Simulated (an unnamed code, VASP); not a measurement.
# C (undercooled, nearly rigid carbon at 4800 K): VASP beside the unnamed code

One calculation is typed for both programs; each brings its own data sets. How far apart do they land? Of the first pair: The structure shown is the start of the unnamed-code relaxation below; VASP solves that cell, so the two are compared at the walk's first step.

Method: plane waves, with VASP 6.6.1 beside it; PBE, in the unnamed code.

### 1. Starting point

The cell holds 160 atoms: 160 C. Its edges and angles: a = 12.112 Å, b = 12.112 Å, c = 12.112 Å, α = 90.0°, β = 90.0°, γ = 90.0°. As first built, before any earlier steps moved the atoms or strained the cell (in the runner's words): 160 atoms (160 C) placed at random at 1.8 g/cm^3, melted at 5500 K for 10 ps at fixed volume with the LCBOP (Los and Fasolino, Phys. Rev. B 68, 024107 (2003)). Snapshot at the end of a hold of 5 ps at 4800 K and fixed volume.

### 2. The unnamed code: relaxation, PBE

The unnamed code runs on its default PAW (the set named soft_2) files.

The two programs are compared at the cell with which this relaxation starts, whose forces are those of its first step.

File input.yaml:

```yaml
crystal:
  lattice:
    - [12.1119, 0.0, 0.0]
    - [0.0, 12.1119, 0.0]
    - [0.0, 0.0, 12.1119]
  atoms:
    - { symbol: C, position: [0.66216, 0.90769, 0.44733] }
    - { symbol: C, position: [0.84477, 0.67444, 0.82657] }
    - { symbol: C, position: [0.41799, 0.32402, 0.02276] }
    - { symbol: C, position: [0.16798, 0.26306, 0.40866] }
    - { symbol: C, position: [0.94095, 0.76162, 0.17236] }
    - { symbol: C, position: [0.76863, 0.05854, 0.54924] }
    - { symbol: C, position: [0.85538, 0.12709, 0.28226] }
    - { symbol: C, position: [0.50879, 0.41389, 0.68543] }
    - { symbol: C, position: [0.81343, 0.17356, 0.86636] }
    - { symbol: C, position: [0.07187, 0.32848, 0.26456] }
    - { symbol: C, position: [0.76629, 0.77109, 0.82799] }
    - { symbol: C, position: [0.7851, 0.92926, 0.28142] }
    - { symbol: C, position: [0.0452, 0.24659, 0.89547] }
    - { symbol: C, position: [0.23593, 0.99515, 0.51288] }
    - { symbol: C, position: [0.1992, 0.56142, 0.22644] }
    - { symbol: C, position: [0.57772, 0.13899, 0.16578] }
    - { symbol: C, position: [0.26362, 0.53731, 0.94062] }
    - { symbol: C, position: [0.27537, 0.30955, 0.90077] }
    - { symbol: C, position: [0.36373, 0.05972, 0.02403] }
    - { symbol: C, position: [0.28972, 0.99796, 0.83056] }
    - { symbol: C, position: [0.13541, 0.58853, 0.5587] }
    - { symbol: C, position: [0.07563, 0.36226, 0.37948] }
    - { symbol: C, position: [0.94644, 0.59341, 0.5414] }
    - { symbol: C, position: [0.07037, 0.80062, 0.35549] }
    - { symbol: C, position: [0.81742, 0.84371, 0.05137] }
    - { symbol: C, position: [0.99112, 0.37252, 0.91506] }
    - { symbol: C, position: [0.23079, 0.27769, 0.51178] }
    - { symbol: C, position: [0.53064, 0.9373, 0.9945] }
    - { symbol: C, position: [0.82102, 0.22611, 0.66236] }
    - { symbol: C, position: [0.4358, 0.96677, 0.04586] }
[... 124 atom lines left out ...]
    - { symbol: C, position: [0.59145, 0.4366, 0.95736] }
    - { symbol: C, position: [0.28139, 0.85202, 0.36153] }
    - { symbol: C, position: [0.18131, 0.24075, 0.86805] }
    - { symbol: C, position: [0.68055, 0.77306, 0.90882] }
    - { symbol: C, position: [0.51595, 0.80821, 0.66395] }
    - { symbol: C, position: [0.66785, 0.57015, 0.71215] }
kpoints:
  mp_grid: { grid: [1, 1, 1] }
hamiltonian:
  xc: pbe
scf:
  occupations: { method: fermi_dirac, width: 0.05 }
output:
  forces: true
relax:
  f_tol: 0.05
  max_steps: 150
  cell: {}
```

Launch:

```bash
$ dft run input.yaml --threads 4 --pin off --max-ram 8192MiB --backend cpu --events-out ev --progress --plain --runs-dir out
```

Numbers of over 12 decimals in the logs are rounded to 6 here.

What it wrote:

```text
Engine: dft, x86_64-unknown-linux-gnu
Pseudopotentials: kind: paw
Pseudopotential: C, paw, valence charge 4, recommended cutoff 420 eV (normal), C.paw
Functional definition: PBE
  parameter kappa = 0.804
  parameter beta = 0.066725
  exchange = pbe_x(kappa = kappa, mu = beta*pi^2/3)
  correlation = pbe_c(beta = beta)
Crystal: 160 atoms, lattice volume = 1776.793 Å³
Basis set: ecut = 420 eV, 34697 PW (Γ), exchange–correlation on 162×162×162 points (8 copies of the dense FFT grid, shifted against one another)
Bands: 480, of which v1, the nominal top of the filled ones, is band 320 counted from 1 (319 counted from 0)
Symmetry: 1 space group operations
Space group: P1 (ITA 1), of the structure as read, at distance tolerance 1.2e-4 Å
k-points: 1
Non-local potential: C, projectors of the file, l = 0: 2, l = 1: 2, l = 2: 1
PAW form: soft (Blöchl's): semilocal exchange-correlation on the pseudo side does not see the compensation charge
PAW one-centre angular grid: C, 110 points (default); XC on 64 Gauss nodes
Initial density: superposition of atomic densities (neutral atoms: chi_scale 0, normalization atom), corrected by the library's trained network
Initial wavefunctions: pseudopotential atomic-orbital guess
Functional: x = pbe(κ = 0.804, μ = 0.219515), c = pbe(β = 0.066725)
SCF iter   1: F=—  HF=-39898.243153 eV  |F-HF|=—  |Δ(HF+E_count)|=         —  Δρ=1.67e-2  dr2=9.73e0  ethr=1.77e-3  ⟨swp⟩=5.0  Hψ=1907  notcnv=0  defer=116
preconditioner: auto → LDOS  [metal: Δε(μ)=0.047 eV  Ē_g=12.341 eV  σ=0.050 eV  W_gap=0.23  n_scr=364 (ndim 8)  ℏωp=22.3 eV  f_vac=0.126  D(μ)=40.62/eV (n_scr^D=250)  β→1.0]
SCF iter   2: F=—  HF=-39897.491193 eV  |F-HF|=—  |Δ(HF+E_count)|=   7.52e-1  Δρ=9.48e-3  dr2=2.85e0  ethr=1.52e-3  ⟨swp⟩=3.0  Hψ=823  notcnv=0  defer=119
SCF iter   3: F=—  HF=-39897.143542 eV  |F-HF|=—  |Δ(HF+E_count)|=   3.48e-1  Δρ=3.43e-3  dr2=4.16e-1  ethr=4.46e-4  ⟨swp⟩=2.0  Hψ=646  notcnv=0  defer=119
SCF iter   4: F=—  HF=-39897.102915 eV  |F-HF|=—  |Δ(HF+E_count)|=   4.06e-2  Δρ=1.40e-3  dr2=6.32e-2  ethr=6.50e-5  ⟨swp⟩=2.0  Hψ=711  notcnv=0  defer=119
SCF iter   5: F=—  HF=-39897.095987 eV  |F-HF|=—  |Δ(HF+E_count)|=   6.93e-3  Δρ=6.03e-4  dr2=1.03e-2  ethr=9.88e-6  ⟨swp⟩=2.0  Hψ=673  notcnv=0  defer=119
SCF iter   6: F=—  HF=-39897.095237 eV  |F-HF|=—  |Δ(HF+E_count)|=   7.50e-4  Δρ=2.59e-4  dr2=1.88e-3  ethr=1.61e-6  ⟨swp⟩=2.0  Hψ=676  notcnv=0  defer=119
SCF iter   7: F=—  HF=-39897.095112 eV  |F-HF|=—  |Δ(HF+E_count)|=   1.25e-4  Δρ=1.12e-4  dr2=3.48e-4  ethr=2.93e-7  ⟨swp⟩=2.0  Hψ=456  notcnv=0  defer=119
SCF iter   8: F=—  HF=-39897.095120 eV  |F-HF|=—  |Δ(HF+E_count)|=   7.48e-6  Δρ=5.24e-5  dr2=7.76e-5  ethr=5.44e-8  ⟨swp⟩=2.0  Hψ=600  notcnv=0  defer=119
SCF iter   9: F=—  HF=-39897.098642 eV  |F-HF|=—  |Δ(HF+E_count)|=   3.52e-3  Δρ=2.37e-5  dr2=1.56e-5  ethr=1.21e-8  ⟨swp⟩=3.0  Hψ=800  notcnv=0  defer=119
SCF iter  10: F=—  HF=-39897.098641 eV  |F-HF|=—  |Δ(HF+E_count)|=   1.03e-6  Δρ=1.13e-5  dr2=3.40e-6  ethr=2.43e-9  ⟨swp⟩=2.0  Hψ=488  notcnv=0  defer=119
SCF iter  11: F=—  HF=-39897.098641 eV  |F-HF|=—  |Δ(HF+E_count)|=   1.72e-7  Δρ=6.06e-6  dr2=1.01e-6  ethr=5.31e-10  ⟨swp⟩=2.0  Hψ=648  notcnv=0  defer=119
SCF iter  12: F=—  HF=-39897.098641 eV  |F-HF|=—  |Δ(HF+E_count)|=   6.77e-8  Δρ=3.01e-6  dr2=2.53e-7  ethr=1.57e-10  ⟨swp⟩=2.0  Hψ=488  notcnv=0  defer=119
SCF iter  13: F=-39897.098641 eV  HF=-39897.098641 eV  |F-HF|=5.93e-8  |Δ(HF+E_count)|=   1.88e-8  Δρ=1.61e-6  dr2=7.70e-8  ethr=1.56e-11  ⟨swp⟩=3.0  Hψ=1118  notcnv=0
SCF 1 converged in 13 iterations: F = -39897.098641 eV  dr2 = 7.70e-8
  greatest PAW one-centre occupation: 0.722 electrons in one spin orbital (limit 2), on the C atom at site 27 (counted from 0), in its partial waves of l = 0
relax step   1: F+E_penalty+E_count = -39897.09864055 eV  Δ(F+E_penalty+E_count) = +0.000e0 eV  max|allowed force component| = 1.643e1 eV/Å  Δτ_max = 0.0000 Å  P = -11.644 GPa  Ω = 1776.793 Å³  (13 SCF iters, dr2 threshold 1.00e-7 eV, accepted)
Crystal: 160 atoms, lattice volume = 1722.595 Å³
Basis set: ecut = 420 eV, 33689 PW (Γ), exchange–correlation on 162×162×162 points (8 copies of the dense FFT grid, shifted against one another)
Initial density: handed on by an earlier stage of this run
Initial wavefunctions: those handed on with the density
iter 1 solved again at ethr=1.85e-3 eV; its pass at ethr=3.10e-3 eV (dr2=1.18e1 eV) is discarded
SCF iter   1: F=—  HF=-39950.292364 eV  |F-HF|=—  |Δ(HF+E_count)|=         —  Δρ=2.69e-2  dr2=1.19e1  ethr=1.85e-3  ⟨swp⟩=4.0  Hψ=2605  notcnv=0
preconditioner: auto → LDOS  [metal: Δε(μ)=0.094 eV  Ē_g=12.903 eV  σ=0.050 eV  W_gap=0.39  n_scr=364 (ndim 8)  ℏωp=22.6 eV  f_vac=0.118  D(μ)=41.59/eV (n_scr^D=254)  β→1.0]
SCF iter   2: F=—  HF=-39948.177653 eV  |F-HF|=—  |Δ(HF+E_count)|=    2.11e0  Δρ=1.24e-2  dr2=3.33e0  ethr=1.85e-3  ⟨swp⟩=5.0  Hψ=951  notcnv=0
[...]
- { symbol: C, position: [0.457593, 0.595971, 0.230709] }
    - { symbol: C, position: [0.195304, 0.124978, 0.543000] }
    - { symbol: C, position: [0.377013, 0.739263, 0.090488] }
    - { symbol: C, position: [0.485698, 0.395170, 0.093936] }
    - { symbol: C, position: [0.721236, 0.864831, 0.233033] }
    - { symbol: C, position: [0.033719, 0.634450, 0.504367] }
    - { symbol: C, position: [0.029240, 0.835946, 0.591075] }
    - { symbol: C, position: [0.100297, 0.351426, 0.140272] }
    - { symbol: C, position: [0.147266, 0.465793, 0.125869] }
    - { symbol: C, position: [0.753134, 0.742109, 0.215191] }
    - { symbol: C, position: [0.811415, 0.755351, 0.556339] }
    - { symbol: C, position: [0.543048, 0.410684, 0.210751] }
    - { symbol: C, position: [0.184432, 0.805683, 0.312639] }
    - { symbol: C, position: [0.859500, 0.759939, 0.144580] }
    - { symbol: C, position: [0.052808, 0.415796, 0.428012] }
    - { symbol: C, position: [0.048329, 0.035509, 0.647292] }
    - { symbol: C, position: [0.391939, 0.875942, 0.277307] }
    - { symbol: C, position: [0.257749, 0.405614, 0.487528] }
    - { symbol: C, position: [0.067766, 0.749383, 0.134014] }
    - { symbol: C, position: [0.637844, 0.886338, 0.041675] }
    - { symbol: C, position: [0.268346, 0.820744, 0.105042] }
    - { symbol: C, position: [0.638338, 0.598020, 0.854492] }
    - { symbol: C, position: [0.221767, 0.898919, 0.016983] }
    - { symbol: C, position: [0.513273, 0.770250, 0.913112] }
[...]
- { symbol: C, position: [0.560983, 0.523151, 0.915101] }
    - { symbol: C, position: [0.318558, 0.990243, 0.988512] }
    - { symbol: C, position: [0.508956, 0.468802, 0.999616] }
    - { symbol: C, position: [0.288929, 0.866377, 0.343747] }
    - { symbol: C, position: [0.150565, 0.230443, 0.851689] }
    - { symbol: C, position: [0.736526, 0.782372, 0.884270] }
    - { symbol: C, position: [0.481389, 0.731593, 0.699360] }
    - { symbol: C, position: [0.676686, 0.568337, 0.737148] }
```

Wall time 13 min (4 threads of Intel Xeon 6975P-C (Granite Rapids), shared host); peak memory 2.6 GiB.

The column dr2 measures how far the density is from self-consistency, as an energy; F and HF (Harris–Foulkes) agree once it is small.

### 3. VASP: single point, PBE, start cell, pair 1

The same cell, functional, mesh and smearing now go to VASP, with its own data sets.

Lines of VASP's logs that name or quote its potential files are left out.

File INCAR:

```
SYSTEM = C
PREC = Accurate
ENCUT = 520
EDIFF = 1E-06
NELM = 120
ISMEAR = -1
SIGMA = 0.05
LREAL = Auto
ALGO = Normal
GGA = PE
NBANDS = 432
LORBIT = 11
LWAVE = .FALSE.
LCHARG = .FALSE.
ISIF = 2
LASPH = .TRUE.
GGA_COMPAT = .FALSE.
EFERMI = MIDGAP
```

File POSCAR:

```
C
1.0
   12.1119000000      0.0000000000      0.0000000000
    0.0000000000     12.1119000000      0.0000000000
    0.0000000000      0.0000000000     12.1119000000
C
160
Direct
    0.6621587034      0.9076940860      0.4473286602
    0.8447724965      0.6744441417      0.8265672603
    0.4179938738      0.3240201785      0.0227627375
    0.1679835534      0.2630635986      0.4086559499
    0.9409506353      0.7616228668      0.1723594151
    0.7686325019      0.0585374714      0.5492367011
    0.8553818971      0.1270898868      0.2822595959
    0.5087888771      0.4138904714      0.6854333342
    0.8134314187      0.1735565848      0.8663628332
    0.0718714653      0.3284786037      0.2645579967
    0.7662877005      0.7710928921      0.8279873513
    0.7851039061      0.9292596537      0.2814174490
    0.0452034776      0.2465921945      0.8954664421
    0.2359332557      0.9951535267      0.5128840232
    0.1992007860      0.5614230633      0.2264384613
    0.5777210842      0.1389872770      0.1657791098
    0.2636167736      0.5373062856      0.9406203816
    0.2753738059      0.3095468093      0.9007670143
    0.3637331880      0.0597181285      0.0240259579
    0.2897233299      0.9979606833      0.8305633303
    0.1354122805      0.5885286371      0.5586984701
    0.0756281013      0.3622635590      0.3794780340
    0.9464411034      0.5934081358      0.5414014316
    0.0703688108      0.8006175745      0.3554933578
    0.8174192323      0.8437074282      0.0513709657
    0.9911161750      0.3725179369      0.9150587439
    0.2307895541      0.2776938383      0.5117776732
    0.5306434168      0.9373013317      0.9945012756
    0.8210189978      0.2261082076      0.6623568557
    0.4358028055      0.9667682197      0.0458639850
[... 124 atom lines left out ...]
    0.5914513825      0.4366036708      0.9573559887
    0.2813926799      0.8520215656      0.3615287445
    0.1813092909      0.2407467037      0.8680471272
    0.6805538355      0.7730579017      0.9088169486
    0.5159471264      0.8082134100      0.6639503298
    0.6678473237      0.5701500178      0.7121508599
```

File KPOINTS:

```
Automatic mesh
0
Gamma
1 1 1
0 0 0
```

Potentials, in the order of the species: C (PBE family, release 64).

Launch:

```bash
$ export OMP_NUM_THREADS=3
$ mpirun -np 1 vasp_gam
```

What it wrote:

```text
[banner, memory and clock lines left out]
running    1 mpi-ranks, on    1 nodes
[...]
Offloading initialized ...    1 GPUs detected
[...]
LDA part: xc-table for (Slater+PW92), standard interpolation
 POSCAR, INCAR and KPOINTS ok, starting setup
[...]
entering main loop
       N       E                     dE             d eps       ncg     rms          rms(c)
DAV:   1     0.450133043215E+04    0.45013E+04   -0.35536E+05   864   0.143E+03
DAV:   2    -0.811229616518E+03   -0.53126E+04   -0.50300E+04  1120   0.324E+02
DAV:   3    -0.127454883819E+04   -0.46332E+03   -0.44354E+03  1032   0.943E+01
DAV:   4    -0.129266605495E+04   -0.18117E+02   -0.17868E+02  1128   0.191E+01
[...]
DAV:  19    -0.122294855747E+04   -0.80698E-05   -0.65341E-05   920   0.139E-02    0.143E-02
DAV:  20    -0.122294855853E+04   -0.10665E-05   -0.15946E-05   960   0.709E-03    0.856E-03
DAV:  21    -0.122294855846E+04    0.74411E-07   -0.58901E-06   824   0.449E-03
   1 F= -.12229486E+04 E0= -.12227617E+04  d E =-.373785E+00
```

OUTCAR, selected parts (step 3):

```text
  FREE ENERGIE OF THE ION-ELECTRON SYSTEM (eV)
  ---------------------------------------------------
  free  energy   TOTEN  =     -1222.9485584587 eV

  energy  without entropy=    -1222.5747735810  energy(sigma->0) =    -1222.76166602
```

The run ends at a pressure of -11.44 GPa, with forces up to 18 eV/Å.

### 4. Comparison

Known differences besides the potentials themselves: the cutoff is 420 eV in the unnamed code and 520 eV in VASP (PREC = Accurate, projectors in real space). Total energies have different zeros and are not compared.

Forces on 10 of the 160 atoms, those with the largest forces and the largest differences (eV/Å; atoms numbered as in POSCAR):

```
atom          unnamed x, y, z             VASP x, y, z
  C6  -3.619, -13.875, -1.058  -3.653, -13.915, -1.066
 C21    12.732, -3.252, 0.554    12.798, -3.293, 0.575
 C43  -13.077, -2.135, -1.380  -13.118, -2.146, -1.400
 C59    -8.553, 3.693, -3.415    -8.592, 3.761, -3.435
 C65   -1.881, -8.319, -9.471   -1.871, -8.333, -9.488
 C78    -1.238, 3.080, -9.354    -1.243, 3.141, -9.429
 C79    8.081, 12.807, -0.045    8.125, 12.862, -0.030
 C99    -4.565, 16.433, 3.948    -4.582, 16.483, 3.934
C118     1.412, -4.182, 5.270     1.416, -4.225, 5.349
C148     6.420, 7.480, -8.362     6.424, 7.488, -8.385
```

The forces differ by 22 meV/Å r.m.s., which is 0.7 % of the r.m.s. force of 3.247 eV/Å (both taken over all components).

### 5. The unnamed code: relaxation, PBE

This run makes the geometry at which the two programs are then compared. The cell compared in this pair holds 1559.38 Å³, against 1776.79 Å³ for the pair before.

The structure compared here is the end of the unnamed-code relaxation.

This is the run of step 2 again, met here at its other cell.

### 6. VASP: single point, PBE, relaxed cell, pair 2

The same cell, functional, mesh and smearing now go to VASP, with its own data sets.

Changes to INCAR since step 3:

```diff
@@ -2,3 +2,3 @@
 PREC = Accurate
-ENCUT = 520
+ENCUT = 600
 EDIFF = 1E-06
```

File POSCAR:

```
C
1.0
   11.4362380000     -0.1299440000     -0.0587290000
   -0.1299440000     11.7427250000     -0.1235190000
   -0.0587290000     -0.1235190000     11.6148590000
C
160
Direct
    0.6393000000      0.8967600000      0.4939100000
    0.8692000000      0.6458300000      0.7790500000
    0.3954200000      0.3104300000      0.0577700000
    0.1886600000      0.2713100000      0.3392000000
    0.9721000000      0.7589900000      0.1996200000
    0.7827600000      0.0239400000      0.5576800000
    0.9013100000      0.1369300000      0.2739400000
    0.4913600000      0.4297700000      0.6907800000
    0.7965700000      0.1635600000      0.8495200000
    0.0234800000      0.3073400000      0.2288600000
    0.8392600000      0.7654700000      0.8136000000
    0.8187800000      0.9312500000      0.2845700000
    0.0205300000      0.2481000000      0.8643600000
    0.2051700000      0.0305100000      0.4683500000
    0.1675900000      0.5549500000      0.1974400000
    0.5842300000      0.1380600000      0.1717500000
    0.2450400000      0.5682500000      0.9674000000
    0.2453800000      0.3010600000      0.8896800000
    0.3135400000      0.1151900000      0.0525100000
    0.3172400000      0.9731400000      0.8529100000
    0.1478600000      0.5901600000      0.5029300000
    0.0802700000      0.3273100000      0.3417600000
    0.9271400000      0.5710900000      0.5077700000
    0.0887800000      0.7884000000      0.3833600000
    0.8474300000      0.8342300000      0.0560100000
    0.9894400000      0.3659700000      0.8539600000
    0.2595800000      0.2967100000      0.4435600000
    0.5304500000      0.9037500000      0.9706700000
    0.8027000000      0.2303700000      0.6483800000
    0.4274300000      0.9391500000      0.0453200000
[... 124 atom lines left out ...]
    0.5089600000      0.4688000000      0.9996200000
    0.2889300000      0.8663800000      0.3437500000
    0.1505600000      0.2304400000      0.8516900000
    0.7365300000      0.7823700000      0.8842700000
    0.4813900000      0.7315900000      0.6993600000
    0.6766900000      0.5683400000      0.7371500000
```

KPOINTS is that of step 3.

What it wrote:

```text
[... set-up lines as in an earlier step ...]
 entering main loop
       N       E                     dE             d eps       ncg     rms          rms(c)
DAV:   1     0.496043573438E+04    0.49604E+04   -0.39826E+05   864   0.163E+03
DAV:   2    -0.925791325067E+03   -0.58862E+04   -0.55530E+04  1104   0.353E+02
DAV:   3    -0.141104709045E+04   -0.48526E+03   -0.47044E+03  1040   0.993E+01
DAV:   4    -0.142646701393E+04   -0.15420E+02   -0.15279E+02  1056   0.189E+01
[...]
DAV:  20    -0.134082086148E+04    0.23058E-05   -0.67838E-06   936   0.476E-03    0.447E-03
DAV:  21    -0.134082086046E+04    0.10161E-05   -0.19249E-06   656   0.263E-03    0.258E-03
DAV:  22    -0.134082086030E+04    0.16133E-06   -0.91177E-07   608   0.174E-03
   1 F= -.13408209E+04 E0= -.13407489E+04  d E =-.143831E+00
```

Hardware: 1 × NVIDIA H100 80GB HBM3 (shared with other runs) with 1 MPI rank × 3 threads of AMD EPYC 7R13 (Zen 3), shared host.

Parts of OUTCAR (step 6):

```text
  FREE ENERGIE OF THE ION-ELECTRON SYSTEM (eV)
  ---------------------------------------------------
  free  energy   TOTEN  =     -1340.8208602977 eV

  energy  without entropy=    -1340.6770289110  energy(sigma->0) =    -1340.74894460
```

The run ends at a pressure of -0.01 GPa, with forces up to 0.079 eV/Å.

### 7. Side by side

What differs besides the data sets and the points named for the pairs above, as far as they apply: the cutoff is 420 eV in the unnamed code and 600 eV in VASP (PREC = Accurate, projectors in real space). Total energies have different zeros and are not compared.

The two programs side by side:

```
              quantity  unnamed  VASP  difference
        pressure (GPa)    0.01  -0.01       +0.02
gap on the k mesh (eV)   0.108  0.108       0.000
```

The largest component of a force difference here is 68 meV/Å. A gap on the mesh is an upper bound, since the band edges may lie between its points.

### 8. Outcome

```
r.m.s. force difference (single point, PBE, start cell, pair 1)   : 0.69 % of the r.m.s. force
r.m.s. force difference (single point, PBE, relaxed cell, pair 2) : 17 meV/Å
```

The r.m.s. force difference is 17 meV/Å (single point, PBE, relaxed cell, pair 2), beyond the 12 meV/Å picked in this series as the mark of a large difference. What causes the difference of the single point, PBE, relaxed cell, pair 2 pair stays open here. Such differences can come from data sets, numerical settings and the points named under the comparisons, not from the functional's error against experiment.

[Lines on the potential files, build, host, timing and source positions are cut from VASP's logs without a mark.]

[Logs are printed without paths, hosts, clocks, repeated set-up lines and the standing remarks that a program may print on its own settings, such as how far it seeks lower states.]

[Hosts, paths, dates, database ids (printed as entryN), source tags and the programs' standing remarks are cut or masked in the printed files.]

[VASP runs that did not converge can be left out without a line of their own.]
